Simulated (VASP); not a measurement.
# BiPbBrO2 (I4mm) in VASP: notebook

Runs on BiPbBrO2. Level: PBEsol. Tasks: single point, relaxation of shape and atoms at fixed volume.

All numbers are computed with VASP 6.6.1; they aren't measurements. Logs are shortened: lines on timing, memory, paths and dates and some standing lists are left out, and cuts for length are marked.

## Step 1: The cell of the first run

It takes space group I4mm (No. 107, tetragonal). Conventional cell: a = 3.982 Å, b = 3.982 Å, c = 13.414 Å, α = 90.00°, β = 90.00°, γ = 90.00°. Bi (site symmetry 4mm) has 4 O at 2.28 Å within 3.0 Å. Within 3.2 Å of Pb (site symmetry 4mm) lie 4 O at 2.39 Å. Br (site symmetry 4mm) has 4 Bi at 3.41 Å and 8 O at 3.64 to 4.17 Å and 5 Pb at 3.66 to 4.37 Å and 4 Br at 3.98 Å within 4.5 Å. Within 3.0 Å of O (site symmetry 2mm) lie 2 Bi at 2.28 Å and 2 Pb at 2.39 Å and 4 O at 2.82 Å.

## Step 2: Single point, PBEsol (21.28 Å³/atom)

INCAR

```
  ALGO = Normal
  EDIFF = 1E-7
  ENCUT = 520
  GGA = PS
  ISIF = 2
  ISMEAR = 0
  LASPH = True
  LCHARG = False
  LREAL = False
  LWAVE = False
  NBANDS = 32
  NELM = 80
  PREC = Accurate
  SIGMA = 0.02
```

KPOINTS

```
k-points
0
Gamma
  10 10 10
```

POSCAR

```
BiPbBrO2
1.0
   -1.9912396206      1.9912396206      6.7072403485
    1.9912396206     -1.9912396206      6.7072403485
    1.9912396206      1.9912396206     -6.7072403485
Bi Pb Br O
1 1 1 2
Direct
    0.3409180810      0.3409180810      0.0000000000
    0.6588503793      0.6588503793      0.0000000000
    0.9847481069      0.9847481069      0.0000000000
    0.7577412164      0.2577412164      0.5000000000
    0.2577412164      0.7577412164      0.5000000000
```

Potentials or basis: VASP PAW PBE potentials, release 64 (Bi_d, Pb_d, Br, O).

Command:

```
$ cat potpaw_PBE.64/Bi_d/POTCAR potpaw_PBE.64/Pb_d/POTCAR potpaw_PBE.64/Br/POTCAR potpaw_PBE.64/O/POTCAR > POTCAR
$ mpirun -np 1 vasp_std > vasp.out
```

OUTCAR:

```text
EDIFF = 1E-7
   ENCUT = 520
   GGA = PS
   ISIF = 2
   ISMEAR = 0
   LASPH = True
   LREAL = False
   NELM = 80
   PREC = Accurate

 ion  position               nearest neighbor table
   1  0.341  0.341  0.000-   5 2.28   4 2.28   4 2.28   5 2.28   2 3.73   2 3.73   2 3.73   2 3.73

   2  0.659  0.659  0.000-   5 2.39   4 2.39   4 2.39   5 2.39   1 3.73   1 3.73   1 3.73   1 3.73

   3  0.985  0.985  0.000-
   4  0.758  0.258  0.500-   1 2.28   1 2.28   2 2.39   2 2.39
   5  0.258  0.758  0.500-   1 2.28   1 2.28   2 2.39   2 2.39

  LATTYP: Found a body centered tetragonal cell.
 ALAT       =     3.9824792412
 C/A-ratio  =     3.3683742926

  Lattice vectors:

 A1 = (  -1.9912396206,   1.9912396206,   6.7072403485)
 A2 = (   1.9912396206,  -1.9912396206,   6.7072403485)
 A3 = (   1.9912396206,   1.9912396206,  -6.7072403485)

Analysis of symmetry for initial positions (statically):
=====================================================================
 Subroutine PRICEL returns:
 Original cell was already a primitive cell.

 Routine SETGRP: Setting up the symmetry group for a
 body centered tetragonal supercell.

 Subroutine GETGRP returns: Found  8 space group operations
 (whereof  8 operations were pure point group operations)
 out of a pool of 16 trial point group operations.

The static configuration has the point symmetry C_4v.

Analysis of symmetry for dynamics (positions and initial velocities):
=====================================================================
 Subroutine PRICEL returns:
 Original cell was already a primitive cell.

 Routine SETGRP: Setting up the symmetry group for a
 body centered tetragonal supercell.

 Subroutine GETGRP returns: Found  8 space group operations
 (whereof  8 operations were pure point group operations)
 out of a pool of 16 trial point group operations.

The dynamic configuration has the point symmetry C_4v.

 Subroutine INISYM returns: Found  8 space group operations
 (whereof  8 operations are pure point group operations),
 and found     1 'primitive' translations

----------------------------------------------------------------------------------------

                                     Primitive cell

  volume of cell :     106.3778

[... 86 lines left out ...]
   ISTART =      0    job   : 0-new  1-cont  2-samecut
   ICHARG =      2    charge: 1-file 2-atom 10-const
   ISPIN  =      1    spin polarized calculation?
   LNONCOLLINEAR =      F non collinear calculations
   LSORBIT =      F    spin-orbit coupling
   LASPH  =      T    aspherical Exc in radial PAW
   ENCUT  =  520.0 eV  38.22 Ry    6.18 a.u.  13.53 13.53 13.53*2*pi/ulx,y,z
   NELM   =     80;   NELMIN=  2; NELMDL= -5     # of ELM steps
   EDIFF  = 0.1E-06   stopping-criterion for ELM
   LREAL  =      F    real-space projection
   EDIFFG = 0.1E-05   stopping-criterion for IOM
   NSW    =      0    number of steps for IOM
   IBRION =     -1    ionic relax: 0-MD 1-quasi-New 2-CG
   NFREE  =      0    steps in history (QN), initial steepest desc. (CG)
   ISIF   =      2    stress and relaxation
   ISYM   =      2    0-nonsym 1-usesym 2-fastsym
   POTIM  = 0.5000    time-step for ionic-motion
   TEBEG  =    0.0;   TEEND  =   0.0 temperature during run
   PSTRESS=    0.0 pullay stress
   NELECT =      48.0000    total number of electrons
   NUPDOWN=      -1.0000    fix difference up-down
   EMIN   =  10.00;   EMAX   =-10.00  energy-range for DOS
   EFERMI =   0.00;   METHOD = LEGACY
   ISMEAR =     0;   SIGMA  =   0.02  broadening in eV -4-tet -1-fermi 0-gaus
   EFERMI_NEDOS =   21; number of points for ismear=-14 and -15
   IALGO  =     38    algorithm
   IMIX   =      4    mixing-type and parameters
     AMIX     =   0.40;   BMIX     =  1.00
     AMIX_MAG =   1.60;   BMIX_MAG =  1.00
  volume/ion in A,a.u.               =      21.28       143.57
  Fermi-wavevector in a.u.,A,eV,Ry     =   1.255659  2.372851 21.452017  1.576679
  Thomas-Fermi vector in A             =   2.389405
   LORBIT       =      0    0 simple, 1 ext, 2 COOP (PROOUT), +10 PAW based schemes
   GGA     = PS    functional components
   LHFCALC =     F    Hartree Fock is set to
   AEXX    =    0.0000 exact exchange contribution
   IVDW    =     0    specifies the selected vdW correction
   LEPSILON=     F    determine dielectric tensor
   LRPA    =     F    only Hartree local field effects (RPA)
 non-spin polarized calculation
 Gauss-broadening in eV      SIGMA  =   0.02
  energy-cutoff  :      520.00
  volume of cell :      106.38
 maximum number of plane-waves:      2909
   NGX = 27   NGY = 27   NGZ = 27

 number of electron      48.0000001 magnetization

 Free energy of the ion-electron system (eV)
  ---------------------------------------------------
  ext. energy  EPLUGINS =         0.00000000
  ---------------------------------------------------
  free energy    TOTEN  =       -26.65241400 eV

  energy without entropy =      -26.65241400  energy(sigma->0) =      -26.65241400

 E-fermi :   4.0363     XC(G=0):  -9.9666

 val. band max:        3.8576995891   @ k =  -0.3000   0.3000   0.3000
 cond. band min:       5.6283223360   @ k =   0.0000   0.0000   0.0000
 fundamental gap:      1.7706227469
 Fermi energy:         4.0362604305

 k-point     1 :       0.0000    0.0000    0.0000
  band No.  band energies     occupation
      1     -18.2773      2.00000
      2     -18.1672      2.00000
      3     -18.1485      2.00000
      4     -18.1485      2.00000
      5     -18.0717      2.00000
      6     -14.2432      2.00000
[... 829 lines left out ...]
     31      12.1411      0.00000
     32      13.5885      0.00000

 [... further k-points ...]
[... 5 lines left out ...]
  --------------------------------------------------------------------------------------
  -------------------------------------------------------------------------------------
  Total       -1.3500809     -1.3500809     -1.3332087      0.0000000     -0.0000000      0.0000000
  in kB      -20.3338424    -20.3338424    -20.0797272      0.0000000     -0.0000000      0.0000000
  external PRESSURE =     -20.2491374 kB  Pullay stress =       0.0000000 kB

 VOLUME and BASIS-vectors are now :
 -----------------------------------------------------------------------------
  energy-cutoff  :      520.00
  volume of cell :      106.38
      direct lattice vectors                 reciprocal lattice vectors
    -1.991239621  1.991239621  6.707240349     0.000000000  0.251099865  0.074546307
     1.991239621 -1.991239621  6.707240349     0.251099865  0.000000000  0.074546307
     1.991239621  1.991239621 -6.707240349     0.251099865  0.251099865  0.000000000

 POSITION                                       TOTAL-FORCE (eV/Angst)
 -----------------------------------------------------------------------------------
      0.00000      0.00000      4.57324        -0.000000     -0.000000      0.057268
      0.00000      0.00000      8.83814         0.000000      0.000000     -0.029794
      0.00000      0.00000     13.20988         0.000000      0.000000      0.000038
      0.00000      1.99124      3.45746         0.000000      0.000000     -0.013757
      1.99124      0.00000      3.45746        -0.000000     -0.000000     -0.013757
 -----------------------------------------------------------------------------------
    total drift:                                0.000000      0.000000     -0.000331

  FREE ENERGIE OF THE ION-ELECTRON SYSTEM (eV)
  ---------------------------------------------------
  free  energy   TOTEN  =       -26.6524140002 eV

  energy  without entropy=      -26.6524140002  energy(sigma->0) =      -26.65241400
```

OSZICAR:

```text
N       E                     dE             d eps       ncg     rms          rms(c)
DAV:   1     0.551183735073E+03    0.55118E+03   -0.23504E+04  6536   0.169E+03
DAV:   2     0.460588777851E+02   -0.50512E+03   -0.47735E+03  6832   0.474E+02
DAV:   3    -0.272330199408E+02   -0.73292E+02   -0.70421E+02  8720   0.186E+02
DAV:   4    -0.305004505239E+02   -0.32674E+01   -0.32599E+01  7088   0.422E+01
DAV:   5    -0.306286143076E+02   -0.12816E+00   -0.12815E+00  9520   0.886E+00    0.115E+01
DAV:   6    -0.268247891140E+02    0.38038E+01   -0.13181E+01  9448   0.458E+01    0.515E+00
DAV:   7    -0.266805243948E+02    0.14426E+00   -0.23248E+00  7720   0.108E+01    0.271E+00
DAV:   8    -0.266633578032E+02    0.17167E-01   -0.57567E-01  8032   0.451E+00    0.863E-01
DAV:   9    -0.266513782982E+02    0.11980E-01   -0.31891E-02  9880   0.207E+00    0.300E-01
DAV:  10    -0.266523104931E+02   -0.93219E-03   -0.99224E-03  8288   0.880E-01    0.105E-01
DAV:  11    -0.266523888455E+02   -0.78352E-04   -0.76186E-04  9720   0.247E-01    0.336E-02
DAV:  12    -0.266524134971E+02   -0.24652E-04   -0.13810E-04  8064   0.825E-02    0.126E-02
DAV:  13    -0.266524137485E+02   -0.25136E-06   -0.22722E-05 10144   0.334E-02    0.487E-03
DAV:  14    -0.266524139215E+02   -0.17298E-06   -0.14925E-06  8160   0.919E-03    0.120E-03
DAV:  15    -0.266524140002E+02   -0.78750E-07   -0.29170E-07  6824   0.288E-03
   1 F= -.26652414E+02 E0= -.26652414E+02  d E =-.171175E-38
```

Run time: 25 min. Hardware: 1 thread of Intel Xeon 8259CL, shared host; peak memory 0.67 GiB.

What came out:

```
Free energy            : -26.6524 eV
Pressure               : -2.0 GPa
Largest force          : 0.057 eV/Å
Band gap on the k mesh : 1.77 eV (least direct gap 2.00 eV)
```

Forces in eV/Å, atoms in the order of the input:
```
Bi   0.000  0.000  0.057
Pb   0.000  0.000 -0.030
Br   0.000  0.000  0.000
O    0.000  0.000 -0.014
O    0.000  0.000 -0.014
```

Caveat: the PAW data sets were made with another functional, which shifts forces and pressure a little; spin-orbit coupling is left out, which moves the levels of the heavy elements.

## Step 3: Single point, PBEsol (22.08 Å³/atom)

This run uses another cell than the first one, of 22.08 Å³/atom.

INCAR

```
ALGO = Normal ; EDIFF = 1E-6
ENCUT = 520 ; GGA = PS
ISIF = 2 ; ISMEAR = 0
LASPH = T ; LCHARG = T
LELF = T ; LREAL = F
LVHAR = T ; LWAVE = F
NBANDS = 32 ; NELM = 60
PREC = Accurate ; SIGMA = 0.02
```

KPOINTS is that of step 2.

POSCAR

```
BiPbBrO2
1.0
   -1.9962670682      1.9962670682      6.9253297048
    1.9962670682     -1.9962670682      6.9253297048
    1.9962670682      1.9962670682     -6.9253297048
Bi Pb Br O
1 1 1 2
Direct
    0.3406783566      0.3406783566      0.0000000000
    0.6645614176      0.6645614176      0.0000000000
    0.9771805965      0.9771805965      0.0000000000
    0.7587893147      0.2587893147      0.5000000000
    0.2587893147      0.7587893147      0.5000000000
```

Potentials or basis: VASP PAW PBE potentials, release 64 (Bi_d, Pb_d, Br, O).

Command:

```
$ cat potpaw_PBE.64/Bi_d/POTCAR potpaw_PBE.64/Pb_d/POTCAR potpaw_PBE.64/Br/POTCAR potpaw_PBE.64/O/POTCAR > POTCAR
$ mpirun -np 1 vasp_std > vasp.out
```

It took 29 min on 1 thread of Intel Xeon 8259CL, shared host; peak memory 0.71 GiB.

It converged, with:

```
Free energy            : -26.5930 eV
Pressure               : -2.7 GPa
Largest force          : 0.053 eV/Å
Band gap on the k mesh : 1.85 eV (least direct gap 2.06 eV)
```

Forces on the atoms (eV/Å):
```
Bi   0.000  0.000  0.053
Pb   0.000  0.000 -0.033
Br   0.000  0.000 -0.002
O    0.000  0.000 -0.009
O    0.000  0.000 -0.009
```

Levels at points of the mesh, in eV from the valence-band top:
```csv
k point,band 22,band 23,band 24,band 25,band 26,band 27
"(0.00, 0.00, 0.00)",-0.78,-0.78,-0.22,1.85,4.46,5.32
"(0.50, 0.00, 0.00)",-0.96,-0.49,-0.15,3.52,4.70,5.08
"(0.50, 0.50, 0.00)",-0.97,-0.92,-0.49,2.66,3.85,4.86
"(0.50, 0.50, 0.50)",-0.72,-0.72,-0.26,2.01,3.97,4.83
```

Caveat: the PAW data sets were made with another functional, which shifts forces and pressure a little; spin-orbit coupling is left out, which moves the levels of the heavy elements. A k mesh can miss the band edges.

## Step 4: Relaxation of shape and atoms at fixed volume, PBEsol (18.26 Å³/atom)

This run uses another cell than the first one, of 18.26 Å³/atom.

INCAR

```
ALGO = Normal
EDIFF = 1E-7
EDIFFG = -0.01
ENCUT = 600
GGA = PS
IBRION = 2
ISIF = 4
ISMEAR = 0
LASPH = T
LCHARG = F
LREAL = F
LWAVE = F
NELM = 80
NSW = 50
PREC = Accurate
SIGMA = 0.02
```

KPOINTS is that of step 3.

POSCAR

```
BiPbBrO2
1.0
   -1.9373368793      1.9373368793      6.0829767245
    1.9373368793     -1.9373368793      6.0829767245
    1.9373368793      1.9373368793     -6.0829767245
Bi Pb Br O
1 1 1 2
Direct
    0.3462337300      0.3462337300      0.0000000000
    0.6479133548      0.6479133548      0.0000000000
    0.9930106606      0.9930106606      0.0000000000
    0.7564206272      0.2564206272      0.5000000000
    0.2564206272      0.7564206272      0.5000000000
```

Potentials or basis: VASP PAW PBE potentials, release 64 (Bi_d, Pb_d, Br, O).

Command:

```
$ cat potpaw_PBE.64/Bi_d/POTCAR potpaw_PBE.64/Pb_d/POTCAR potpaw_PBE.64/Br/POTCAR potpaw_PBE.64/O/POTCAR > POTCAR
$ mpirun -np 1 vasp_std > vasp.out
```

OUTCAR:

```text
EDIFF = 1E-7
   EDIFFG = -0.01
   ENCUT = 600
   GGA = PS
   IBRION = 2
   ISIF = 4
   ISMEAR = 0
   LASPH = T
   LREAL = F
   NELM = 80
   NSW = 50
   PREC = Accurate

 ion  position               nearest neighbor table
   1  0.346  0.346  0.000-   4 2.22   5 2.22   5 2.22   4 2.22   3 3.27   3 3.27   3 3.27   3 3.27
                             2 3.65   2 3.65   2 3.65   2 3.65   2 3.67
   2  0.648  0.648  0.000-   5 2.34   4 2.34   4 2.34   5 2.34   3 3.33   3 3.33   3 3.33   3 3.33
                             1 3.65   1 3.65   1 3.65   1 3.65   1 3.67
   3  0.993  0.993  0.000-   1 3.27   1 3.27   1 3.27   1 3.27   2 3.33   2 3.33   2 3.33   2 3.33

   4  0.756  0.256  0.500-   1 2.22   1 2.22   2 2.34   2 2.34
   5  0.256  0.756  0.500-   1 2.22   1 2.22   2 2.34   2 2.34

  LATTYP: Found a body centered tetragonal cell.
 ALAT       =     3.8746737586
 C/A-ratio  =     3.1398652395

  Lattice vectors:

 A1 = (  -1.9373368793,   1.9373368793,   6.0829767245)
 A2 = (   1.9373368793,  -1.9373368793,   6.0829767245)
 A3 = (   1.9373368793,   1.9373368793,  -6.0829767245)

Analysis of symmetry for initial positions (statically):
=====================================================================
[... 183 lines left out ...]

  FORCE on cell =-STRESS in cart. coord.  units (eV):
  Direction    XX          YY          ZZ          XY          YZ          ZX
  --------------------------------------------------------------------------------------
  -------------------------------------------------------------------------------------
  Total        4.2305467      4.2305467      3.7322878      0.0000000      0.0000000      0.0000000
  in kB       74.2199463     74.2199463     65.4785819      0.0000000      0.0000000      0.0000000
  external PRESSURE =      71.3061581 kB  Pullay stress =       0.0000000 kB
[... 299 lines left out ...]
--------------------------------------- Ionic step        9  -------------------------------------------

 number of electron      48.0000003 magnetization

 Free energy of the ion-electron system (eV)
  ---------------------------------------------------
  ext. energy  EPLUGINS =         0.00000000
  ---------------------------------------------------
  free energy    TOTEN  =       -26.55005970 eV

  energy without entropy =      -26.55005970  energy(sigma->0) =      -26.55005970

 E-fermi :   5.8777     XC(G=0): -10.8121

 val. band max:        5.7328098383   @ k =  -0.3000   0.3000   0.3000
 cond. band min:       7.2405104386   @ k =   0.0000   0.0000   0.0000
 fundamental gap:      1.5077006003
 Fermi energy:         5.8777344962

 k-point     1 :       0.0000    0.0000    0.0000
  band No.  band energies     occupation
      1     -16.5741      2.00000
      2     -16.4041      2.00000
      3     -16.3898      2.00000
      4     -16.3898      2.00000
      5     -16.3031      2.00000
      6     -12.9370      2.00000
[... 733 lines left out ...]
     27      10.5347      0.00000
     28      11.4514      0.00000

 [... further k-points ...]
[... 5 lines left out ...]
  --------------------------------------------------------------------------------------
  -------------------------------------------------------------------------------------
  Total        3.2085542      3.2085542      3.2126829      0.0000000     -0.0000000      0.0000000
  in kB       56.2902956     56.2902956     56.3627281      0.0000000     -0.0000000      0.0000000
  external PRESSURE =      56.3144398 kB  Pullay stress =       0.0000000 kB
[... 20 lines left out ...]
  FREE ENERGIE OF THE ION-ELECTRON SYSTEM (eV)
  ---------------------------------------------------
  free  energy   TOTEN  =       -26.5500596987 eV

  energy  without entropy=      -26.5500596987  energy(sigma->0) =      -26.55005970

 reached required accuracy - stopping structural energy minimisation
```

CONTCAR:

```text
BiPbBrO2
   1.00000000000000
    -1.9489935119219783    1.9489935119219783    6.0104316057521743
     1.9489935119219783   -1.9489935119219783    6.0104316057521743
     1.9489935119219783    1.9489935119219783   -6.0104316057521743
  Bi              Pb              Br              O
     1     1     1     2
Direct
     0.3482369502005774    0.3482369502005774    0.0000000000000000
     0.6456235680079019    0.6456235680079019    1.0000000000000000
     0.9938773303460214    0.9938773303460214    0.0000000000000000
     0.7561305756227490    0.2561305756227490    0.5000000000000000
     0.2561305756227490    0.7561305756227490    0.5000000000000000

  0.00000000E+00  0.00000000E+00  0.00000000E+00
  0.00000000E+00  0.00000000E+00  0.00000000E+00
  0.00000000E+00  0.00000000E+00  0.00000000E+00
  0.00000000E+00  0.00000000E+00  0.00000000E+00
  0.00000000E+00  0.00000000E+00  0.00000000E+00
```

Wall time 30 min (1 thread of Intel Xeon 6975P-C (Granite Rapids), shared host); peak memory 0.68 GiB.

Results:

| Item | Value |
| --- | --- |
| Free energy | -26.5501 eV |
| Energy gained by relaxing | 3.1 meV/atom |
| Ionic steps | 9 |
| Pressure after relaxing | 5.6 GPa |
| Band gap on the k mesh | 1.51 eV (least direct gap 1.78 eV) |

Step by step:
```csv
step,energy change (eV),largest force (eV/Å),pressure (GPa),volume (Å³)
1,0.0000,0.5527,7.13,91.32
2,-0.0133,0.0447,5.93,91.32
3,-0.0133,0.0604,5.84,91.32
4,-0.0147,0.0322,5.76,91.32
5,-0.0154,0.0335,5.65,91.32
6,-0.0155,0.0219,5.65,91.32
7,-0.0155,0.0170,5.64,91.32
8,-0.0155,0.0124,5.64,91.32
9,-0.0156,0.0010,5.63,91.32
```

Final structure:
```yaml
crystal:
  lattice:
    - [-1.94899, 1.94899, 6.01043]
    - [1.94899, -1.94899, 6.01043]
    - [1.94899, 1.94899, -6.01043]
  atoms:
    - { symbol: Bi, position: [0.34824, 0.34824, 0.00000] }
    - { symbol: Pb, position: [0.64562, 0.64562, 0.00000] }
    - { symbol: Br, position: [0.99388, 0.99388, 0.00000] }
    - { symbol: O, position: [0.75613, 0.25613, 0.50000] }
    - { symbol: O, position: [0.25613, 0.75613, 0.50000] }
```

Caveat: the PAW data sets were made with another functional, which shifts forces and pressure a little; spin-orbit coupling is left out, which moves the levels of the heavy elements. A k mesh can miss the band edges.

## Step 5: Overview

```csv
task,cell,cutoff (eV),gap on the mesh (eV),pressure (GPa),largest force (eV/Å)
single point,"a = 7.274 Å, angles 148.2, 148.2, 45.6°, 5 atoms, atomic positions A",520,1.77,-2.0,0.06
single point,"a = 7.479 Å, angles 149.0, 149.0, 44.4°, 5 atoms, atomic positions B",520,1.85,-2.7,0.05
relaxation of shape and atoms at fixed volume,"relaxed from a = 6.672 Å, angles 146.2, 146.2, 48.5°, 5 atoms, atomic positions C",600,1.51,5.6,-
```

Alike in all rows: level PBEsol; potentials or basis VASP PAW PBE potentials, release 64 (Bi_d, Pb_d, Br, O); no spin polarisation; k mesh 10 × 10 × 10; smearing gaussian 0.02 eV.

Caveats: the PAW data sets were made with another functional, which shifts forces and pressure a little; spin-orbit coupling is left out, which moves the levels of the heavy elements.

Absolute energies hang on the potentials; compare differences alone.
